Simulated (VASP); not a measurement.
# Al2BN3 (Cm) in VASP: a series of runs

Runs on Al2BN3. Level: r2SCAN. Tasks: single point.

All numbers are computed with VASP 6.6.1; they aren't measurements. Logs are shortened: lines on timing, memory, paths and dates and some standing lists are left out, and cuts for length are marked.

### 1 The cell of the first run

Symmetry: Cm, No. 8, monoclinic system. The conventional cell has a = 10.741 Å, b = 2.945 Å, c = 6.993 Å, α = 90.00°, β = 105.08°, γ = 90.00°. Within 2.4 Å of Al (site symmetry m) lie 4 N at 1.81 to 1.94 Å. Within 2.4 Å of Al (site symmetry m) lie 4 N at 1.81 to 1.93 Å. Within 2.4 Å of Al (site symmetry m) lie 4 N at 1.79 to 1.87 Å. Al (site symmetry m) has 4 N at 1.80 to 1.91 Å within 2.4 Å. B (site symmetry m) has 4 N at 1.58 to 1.77 Å within 2.1 Å. B (site symmetry m) has 4 N at 1.55 to 1.76 Å within 2.1 Å. Within 2.1 Å of N (site symmetry m) lie 1 B at 1.58 Å and 3 Al at 1.83 to 1.87 Å. N (site symmetry m) has 1 B at 1.55 Å and 3 Al at 1.80 to 1.85 Å within 2.1 Å.

### 2 Single point, r2SCAN

File POSCAR:

```
Al2BN3
1.0
    5.3707074363     -1.4725929192     -0.0178908278
    5.3707074363      1.4725929192     -0.0178908278
   -1.7966416951      0.0000000000      6.7581254386
Al B N
4 2 6
Direct
    0.9413986700      0.9413986700      0.3840431310
    0.8880331897      0.8880331897      0.7816225104
    0.2202738895      0.2202738895      0.4516363384
    0.5618517834      0.5618517834      0.0997714779
    0.2719796488      0.2719796488      0.0594902635
    0.6103396503      0.6103396503      0.7403419400
    0.1644132617      0.1644132617      0.1755187209
    0.4950639275      0.4950639275      0.8348458093
    0.8172550187      0.8172550187      0.5169712074
    0.7504385216      0.7504385216      0.9129422936
    0.0980466593      0.0980466593      0.5992421740
    0.4162707795      0.4162707795      0.2083751239
```

File INCAR.step1:

```
  ALGO = Normal
  EDIFF = 1E-4
  ENCUT = 520
  GGA = PE
  ISMEAR = 0
  LASPH = True
  LCHARG = False
  LREAL = False
  LWAVE = True
  NBANDS = 36
  NELM = 100
  PREC = Accurate
  SIGMA = 0.02
```

File INCAR.step2:

```
  ALGO = Normal
  EDIFF = 1E-6
  ENCUT = 520
  ISIF = 2
  ISMEAR = 0
  ISTART = 1
  LASPH = True
  LCHARG = False
  LMIXTAU = True
  LREAL = False
  LWAVE = False
  METAGGA = R2SCAN
  NBANDS = 36
  NELM = 100
  PREC = Accurate
  SIGMA = 0.02
```

File KPOINTS:

```
k-points
0
Gamma
  8 8 4
```

Potentials or basis: VASP PAW PBE potentials, release 64 (Al, B, N).

Command:

```sh
$ cat potpaw_PBE.64/Al/POTCAR potpaw_PBE.64/B/POTCAR potpaw_PBE.64/N/POTCAR > POTCAR
$ cp INCAR.step1 INCAR
$ mpirun -np 1 vasp_std > vasp.out
$ cp INCAR.step2 INCAR
$ mpirun -np 1 vasp_std > vasp.out
```

OUTCAR:

```text
EDIFF = 1E-6
   ENCUT = 520
   ISIF = 2
   ISMEAR = 0
   ISTART = 1
   LASPH = True
   LREAL = False
   METAGGA = R2SCAN
   NELM = 100
   PREC = Accurate

 ion  position               nearest neighbor table
   1  0.941  0.941  0.384-   9 1.81  12 1.89  12 1.89  11 1.94   3 2.91   3 2.94   3 2.94   2 2.98
                             4 3.02   4 3.02
   2  0.888  0.888  0.782-   9 1.81   8 1.85   8 1.85  10 1.93   4 2.91   4 2.91   3 2.93   3 2.93
                             1 2.98
   3  0.220  0.220  0.452-   9 1.79   9 1.79   7 1.87  11 1.87   1 2.91   2 2.93   2 2.93   1 2.94
                             1 2.94   4 2.99   4 2.99
   4  0.562  0.562  0.100-   8 1.80   7 1.83   7 1.83  12 1.91   6 2.70   2 2.91   2 2.91   3 2.99
                             3 2.99   1 3.02   1 3.02
   5  0.272  0.272  0.059-   7 1.58  12 1.63  10 1.77  10 1.77
   6  0.610  0.610  0.740-   8 1.55  10 1.67  11 1.76  11 1.76   4 2.70
   7  0.164  0.164  0.176-   5 1.58   4 1.83   4 1.83   3 1.87
   8  0.495  0.495  0.835-   6 1.55   4 1.80   2 1.85   2 1.85
   9  0.817  0.817  0.517-   3 1.79   3 1.79   2 1.81   1 1.81
  10  0.750  0.750  0.913-   6 1.67   5 1.77   5 1.77   2 1.93
  11  0.098  0.098  0.599-   6 1.76   6 1.76   3 1.87   1 1.94
  12  0.416  0.416  0.208-   5 1.63   1 1.89   1 1.89   4 1.91

  LATTYP: Found a base centered monoclinic cell.
 ALAT       =    10.7414744701
 B/A-ratio  =     0.2741882268
 C/A-ratio  =     0.6510155048
 COS(beta)  =    -0.2601428466

  Lattice vectors:

 A1 = (   5.3707074363,  -1.4725929192,  -0.0178908278)
 A2 = (   5.3707074363,   1.4725929192,  -0.0178908278)
 A3 = (  -1.7966416951,   0.0000000000,   6.7581254386)

Analysis of symmetry for initial positions (statically):
=====================================================================
 Subroutine PRICEL returns:
 Original cell was already a primitive cell.

 Routine SETGRP: Setting up the symmetry group for a
 base centered monoclinic supercell.

 Subroutine GETGRP returns: Found  2 space group operations
 (whereof  2 operations were pure point group operations)
 out of a pool of  4 trial point group operations.

The static configuration has the point symmetry C_1h.

Analysis of symmetry for dynamics (positions and initial velocities):
=====================================================================
 Subroutine PRICEL returns:
 Original cell was already a primitive cell.

 Routine SETGRP: Setting up the symmetry group for a
 base centered monoclinic supercell.

 Subroutine GETGRP returns: Found  2 space group operations
 (whereof  2 operations were pure point group operations)
 out of a pool of  4 trial point group operations.

The dynamic configuration has the point symmetry C_1h.

 Subroutine INISYM returns: Found  2 space group operations
 (whereof  2 operations are pure point group operations),
 and found     1 'primitive' translations

----------------------------------------------------------------------------------------

                                     Primitive cell

  volume of cell :     106.8035

  direct lattice vectors                    reciprocal lattice vectors
     5.370707436 -1.472592919 -0.017890828     0.093180125 -0.339537148  0.024771854
     5.370707436  1.472592919 -0.017890828     0.093180125  0.339537148  0.024771854
    -1.796641695  0.000000000  6.758125439     0.000493353  0.000000000  0.148101184

  length of vectors
     5.568962951  5.568962951  6.992866424     0.352961266  0.352961266  0.148102006

  position of ions in fractional coordinates (direct lattice)
     0.941398670  0.941398670  0.384043131
     0.888033190  0.888033190  0.781622510
     0.220273889  0.220273889  0.451636338
     0.561851783  0.561851783  0.099771478
     0.271979649  0.271979649  0.059490264
     0.610339650  0.610339650  0.740341940
     0.164413262  0.164413262  0.175518721
     0.495063927  0.495063927  0.834845809
     0.817255019  0.817255019  0.516971207
     0.750438522  0.750438522  0.912942294
     0.098046659  0.098046659  0.599242174
     0.416270780  0.416270780  0.208375124

  ion indices of the primitive-cell ions
   primitive index   ion index
                 1           1
                 2           2
                 3           3
                 4           4
                 5           5
                 6           6
                 7           7
                 8           8
                 9           9
                10          10
                11          11
                12          12

----------------------------------------------------------------------------------------

 KPOINTS: k-points

Automatic generation of k-mesh.
 Grid dimensions read from file:
 generate k-points for:    8    8    4

 Generating k-lattice:

  Cartesian coordinates                     Fractional coordinates (reciprocal lattice)
     0.011647516 -0.042442144  0.003096482     0.125000000  0.000000000  0.000000000
     0.011647516  0.042442144  0.003096482     0.000000000  0.125000000  0.000000000
     0.000123338  0.000000000  0.037025296     0.000000000  0.000000000  0.250000000

  Length of vectors
     0.044120158  0.044120158  0.037025501

  Shift w.r.t. Gamma in fractional coordinates (k-lattice)
     0.000000000  0.000000000  0.000000000

 Subroutine IBZKPT returns following result:
 ===========================================

 Found     78 irreducible k-points:

 Following reciprocal coordinates:
            Coordinates               Weight
  0.000000  0.000000  0.000000      1.000000
  0.125000  0.000000  0.000000      4.000000
  0.250000  0.000000  0.000000      4.000000
  0.375000  0.000000  0.000000      4.000000
  0.500000  0.000000  0.000000      2.000000
  0.125000  0.125000  0.000000      2.000000
[... 16 lines left out ...]
  0.125000  0.000000  0.250000      4.000000
  0.250000  0.000000  0.250000      4.000000
 [... further k-points ...]
   k-points           NKPTS =     78   k-points in BZ     NKDIM =     78   number of bands    NBANDS=     36
   number of dos      NEDOS =    301   number of ions     NIONS =     12
   total plane-waves  NPLWV =  95256
   dimension x,y,z NGX =    42 NGY =   42 NGZ =   54
   dimension x,y,z NGXF=    84 NGYF=   84 NGZF=  108
   ions per type =               4   2   6
   NGX,Y,Z   is equivalent  to a cutoff of  12.54, 12.54, 12.84 a.u.
   NGXF,Y,Z  is equivalent  to a cutoff of  25.08, 25.08, 25.68 a.u.
 SYSTEM =  unknown system
   PREC   = accura    normal or accurate (medium, high low for compatibility)
   ISTART =      1    job   : 0-new  1-cont  2-samecut
   ICHARG =      0    charge: 1-file 2-atom 10-const
   ISPIN  =      1    spin polarized calculation?
   LNONCOLLINEAR =      F non collinear calculations
   LSORBIT =      F    spin-orbit coupling
   LASPH  =      T    aspherical Exc in radial PAW
   ENCUT  =  520.0 eV  38.22 Ry    6.18 a.u.  10.35 10.35 13.00*2*pi/ulx,y,z
   NELM   =    100;   NELMIN=  2; NELMDL=  0     # of ELM steps
   EDIFF  = 0.1E-05   stopping-criterion for ELM
   LREAL  =      F    real-space projection
   EDIFFG = 0.1E-04   stopping-criterion for IOM
   NSW    =      0    number of steps for IOM
   IBRION =     -1    ionic relax: 0-MD 1-quasi-New 2-CG
   NFREE  =      0    steps in history (QN), initial steepest desc. (CG)
   ISIF   =      2    stress and relaxation
   ISYM   =      2    0-nonsym 1-usesym 2-fastsym
   POTIM  = 0.5000    time-step for ionic-motion
   TEBEG  =    0.0;   TEEND  =   0.0 temperature during run
   PSTRESS=    0.0 pullay stress
   NELECT =      48.0000    total number of electrons
   NUPDOWN=      -1.0000    fix difference up-down
   EMIN   =  10.00;   EMAX   =-10.00  energy-range for DOS
   EFERMI =   0.00;   METHOD = LEGACY
   ISMEAR =     0;   SIGMA  =   0.02  broadening in eV -4-tet -1-fermi 0-gaus
   EFERMI_NEDOS =   21; number of points for ismear=-14 and -15
   IALGO  =     38    algorithm
   IMIX   =      4    mixing-type and parameters
     AMIX     =   0.40;   BMIX     =  1.00
     AMIX_MAG =   1.60;   BMIX_MAG =  1.00
  volume/ion in A,a.u.               =       8.90        60.06
  Fermi-wavevector in a.u.,A,eV,Ry     =   1.253988  2.369694 21.394967  1.572486
  Thomas-Fermi vector in A             =   2.387814
   LORBIT       =      0    0 simple, 1 ext, 2 COOP (PROOUT), +10 PAW based schemes
   METAGGA = R2SCAN    functional components
   LHFCALC =     F    Hartree Fock is set to
   AEXX    =    0.0000 exact exchange contribution
   IVDW    =     0    specifies the selected vdW correction
   LEPSILON=     F    determine dielectric tensor
   LRPA    =     F    only Hartree local field effects (RPA)
 non-spin polarized calculation
 Gauss-broadening in eV      SIGMA  =   0.02
  energy-cutoff  :      520.00
  volume of cell :      106.80
 maximum number of plane-waves:      2904
 NGX is ok and might be reduce to    42
   NGX = 21   NGY = 21   NGZ = 25

 number of electron      48.0000001 magnetization

 Free energy of the ion-electron system (eV)
  ---------------------------------------------------
  ext. energy  EPLUGINS =         0.00000000
  ---------------------------------------------------
  free energy    TOTEN  =      -111.79813666 eV

  energy without entropy =     -111.79813666  energy(sigma->0) =     -111.79813666

 E-fermi :   6.5371     XC(G=0): -11.9636

 val. band max:        6.3681689405   @ k =   0.0000   0.0000   0.0000
 cond. band min:      11.3201438567   @ k =   0.0000   0.0000   0.0000
 fundamental gap:      4.9519749162
 Fermi energy:         6.5371478468

 k-point     1 :       0.0000    0.0000    0.0000
  band No.  band energies     occupation
      1     -11.1981      2.00000
      2      -9.5290      2.00000
      3      -8.9274      2.00000
      4      -8.3989      2.00000
      5      -8.2168      2.00000
      6      -7.8326      2.00000
[... 28 lines left out ...]
     35      17.0649      0.00000
     36      17.7347      0.00000

 k-point     2 :       0.1250    0.0000    0.0000
  band No.  band energies     occupation
      1     -11.0086      2.00000
      2      -9.4049      2.00000
      3      -8.7953      2.00000
      4      -8.3547      2.00000
      5      -8.1464      2.00000
      6      -7.7170      2.00000
[... 28 lines left out ...]
     35      17.1018      0.00000
     36      17.6273      0.00000

 k-point     3 :       0.2500    0.0000    0.0000
  band No.  band energies     occupation
      1     -10.4677      2.00000
      2      -9.0786      2.00000
      3      -8.4619      2.00000
      4      -8.2166      2.00000
      5      -7.9314      2.00000
      6      -7.5374      2.00000
[... 28 lines left out ...]
     35      17.2700      0.00000
     36      17.7346      0.00000
[... 742 lines left out ...]
 k-point    23 :       0.1250    0.0000    0.2500
  band No.  band energies     occupation
      1     -10.8828      2.00000
      2      -9.8677      2.00000
      3      -8.4764      2.00000
      4      -8.3520      2.00000
      5      -8.1085      2.00000
      6      -7.6651      2.00000
[... 28 lines left out ...]
     35      17.0206      0.00000
     36      17.5642      0.00000

 k-point    24 :       0.2500    0.0000    0.2500
  band No.  band energies     occupation
      1     -10.3414      2.00000
      2      -9.4726      2.00000
      3      -8.3366      2.00000
      4      -8.1278      2.00000
      5      -7.8452      2.00000
      6      -7.5259      2.00000
[... 28 lines left out ...]
     35      17.1611      0.00000
     36      17.5590      0.00000

 [... further k-points ...]

------------------------ aborting loop because EDIFF is reached ----------------------------------------

  FORCE on cell =-STRESS in cart. coord.  units (eV):
  Direction    XX          YY          ZZ          XY          YZ          ZX
  --------------------------------------------------------------------------------------
  -------------------------------------------------------------------------------------
  Total       -0.0361727     -0.0507286     -0.0701306      0.0000000      0.0000000      0.0051165
  in kB       -0.5426319     -0.7609882     -1.0520399      0.0000000      0.0000000      0.0767541
  external PRESSURE =      -0.7852200 kB  Pullay stress =       0.0000000 kB

 VOLUME and BASIS-vectors are now :
 -----------------------------------------------------------------------------
  energy-cutoff  :      520.00
  volume of cell :      106.80
      direct lattice vectors                 reciprocal lattice vectors
     5.370707436 -1.472592919 -0.017890828     0.093180125 -0.339537148  0.024771854
     5.370707436  1.472592919 -0.017890828     0.093180125  0.339537148  0.024771854
    -1.796641695  0.000000000  6.758125439     0.000493353  0.000000000  0.148101184

 POSITION                                       TOTAL-FORCE (eV/Angst)
 -----------------------------------------------------------------------------------
      9.42197      0.00000      2.56173         0.018929      0.000000     -0.009452
      8.13444      0.00000      5.25053        -0.005350      0.000000      0.015716
      1.55462      0.00000      3.04433        -0.011002      0.000000     -0.007465
      5.85583      0.00000      0.65416        -0.011251      0.000000      0.013580
      2.81456      0.00000      0.39231         0.014143      0.000000     -0.026904
      5.22578      0.00000      4.98148         0.019715      0.000000     -0.020082
      1.45069      0.00000      1.18029        -0.048652      0.000000      0.038734
      3.81777      0.00000      5.62428        -0.052600      0.000000      0.013718
      7.84966      0.00000      3.46451        -0.005324      0.000000     -0.001453
      6.42054      0.00000      6.14293         0.034673      0.000000     -0.011150
     -0.02346      0.00000      4.04625         0.001509      0.000000     -0.044611
      4.09696      0.00000      1.39333         0.045210      0.000000      0.039369
 -----------------------------------------------------------------------------------
    total drift:                                0.001398     -0.000000      0.004319

  FREE ENERGIE OF THE ION-ELECTRON SYSTEM (eV)
  ---------------------------------------------------
  free  energy   TOTEN  =      -111.7981366625 eV

  energy  without entropy=     -111.7981366625  energy(sigma->0) =     -111.79813666
```

Wall time 18 min (1 thread of Intel Xeon 6975P-C (Granite Rapids), shared host); peak memory 0.48 GiB.

Results:

```
Free energy            : -111.7981 eV
Pressure               : -0.1 GPa
Largest force          : 0.062 eV/Å
Band gap on the k mesh : 4.95 eV
```

Forces on the atoms (eV/Å):
```
Al   0.019  0.000 -0.009
Al  -0.005  0.000  0.016
Al  -0.011  0.000 -0.007
Al  -0.011  0.000  0.014
B    0.014  0.000 -0.027
B    0.020  0.000 -0.020
N   -0.049  0.000  0.039
N   -0.053  0.000  0.014
N   -0.005  0.000 -0.001
N    0.035  0.000 -0.011
N    0.002  0.000 -0.045
N    0.045  0.000  0.039
```

Levels at points of the mesh, in eV from the valence-band top:
| k point | band 22 | band 23 | band 24 | band 25 | band 26 | band 27 |
| --- | --- | --- | --- | --- | --- | --- |
| (0.00, 0.00, 0.00) | -0.19 | -0.13 | 0.00 | 4.95 | 5.74 | 6.34 |
| (0.50, 0.00, 0.00) | -1.46 | -1.43 | -1.22 | 5.22 | 5.85 | 6.37 |
| (0.50, 0.50, 0.00) | -0.76 | -0.59 | -0.40 | 5.53 | 5.86 | 6.56 |
| (0.00, 0.00, 0.50) | -0.36 | -0.31 | -0.12 | 5.20 | 5.61 | 6.28 |
| (0.50, 0.00, 0.50) | -1.17 | -1.09 | -0.78 | 5.48 | 5.88 | 6.30 |
| (0.50, 0.50, 0.50) | -0.68 | -0.40 | -0.22 | 5.15 | 5.97 | 6.57 |

Caveat: the PAW data sets were made with another functional, which shifts forces and pressure a little. A k mesh can miss the band edges.

### 3 Single point, r2SCAN

POSCAR is that of step 2.

File INCAR.step1:

```
SYSTEM = Al2BN3
PREC = Accurate
ENCUT = 520
ISMEAR = 0
SIGMA = 0.02
LREAL = .FALSE.
LASPH = .TRUE.
NELM = 60
NBANDS = 36
GGA = PE
ALGO = Normal
EDIFF = 1E-4
LWAVE = .TRUE.
LCHARG = .FALSE.
```

File INCAR.step2:

```
SYSTEM = Al2BN3
PREC = Accurate
ENCUT = 520
EDIFF = 1E-6
ISMEAR = 0
SIGMA = 0.02
LREAL = .FALSE.
LASPH = .TRUE.
NELM = 60
ALGO = Normal
ISIF = 2
LWAVE = .FALSE.
LCHARG = .FALSE.
METAGGA = R2SCAN
LMIXTAU = .TRUE.
NBANDS = 36
ISTART = 1
```

File KPOINTS:

```
Automatic mesh
0
G
  8 8 4
  0 0 0
```

Potentials or basis: VASP PAW PBE potentials, release 64 (Al, B, N).

Command:

```sh
$ cat potpaw_PBE.64/Al/POTCAR potpaw_PBE.64/B/POTCAR potpaw_PBE.64/N/POTCAR > POTCAR
$ cp INCAR.step1 INCAR
$ mpirun -np 1 vasp_std > vasp.out
$ cp INCAR.step2 INCAR
$ mpirun -np 1 vasp_std > vasp.out
```

Run time: 20 min. Hardware: 1 thread of Intel Xeon 6975P-C (Granite Rapids), shared host; peak memory 0.48 GiB.

It converged, with:

```
Free energy            : -111.7981 eV
Pressure               : -0.1 GPa
Largest force          : 0.062 eV/Å
Band gap on the k mesh : 4.95 eV
```

Forces on the atoms (eV/Å):
```
Al   0.019  0.000 -0.009
Al  -0.005  0.000  0.016
Al  -0.011  0.000 -0.007
Al  -0.011  0.000  0.014
B    0.014  0.000 -0.027
B    0.020  0.000 -0.020
N   -0.049  0.000  0.039
N   -0.053  0.000  0.014
N   -0.005  0.000 -0.001
N    0.035  0.000 -0.011
N    0.002  0.000 -0.045
N    0.045  0.000  0.039
```

Levels at points of the mesh, in eV from the valence-band top:
```
           k point  band 22  band 23  band 24  band 25  band 26  band 27
(0.00, 0.00, 0.00)    -0.19    -0.13     0.00     4.95     5.74     6.34
(0.50, 0.00, 0.00)    -1.46    -1.43    -1.22     5.22     5.85     6.37
(0.50, 0.50, 0.00)    -0.76    -0.59    -0.40     5.53     5.86     6.56
(0.00, 0.00, 0.50)    -0.36    -0.31    -0.12     5.20     5.61     6.28
(0.50, 0.00, 0.50)    -1.17    -1.09    -0.78     5.48     5.88     6.30
(0.50, 0.50, 0.50)    -0.68    -0.40    -0.22     5.15     5.97     6.57
```

Caveat: the PAW data sets were made with another functional, which shifts forces and pressure a little.
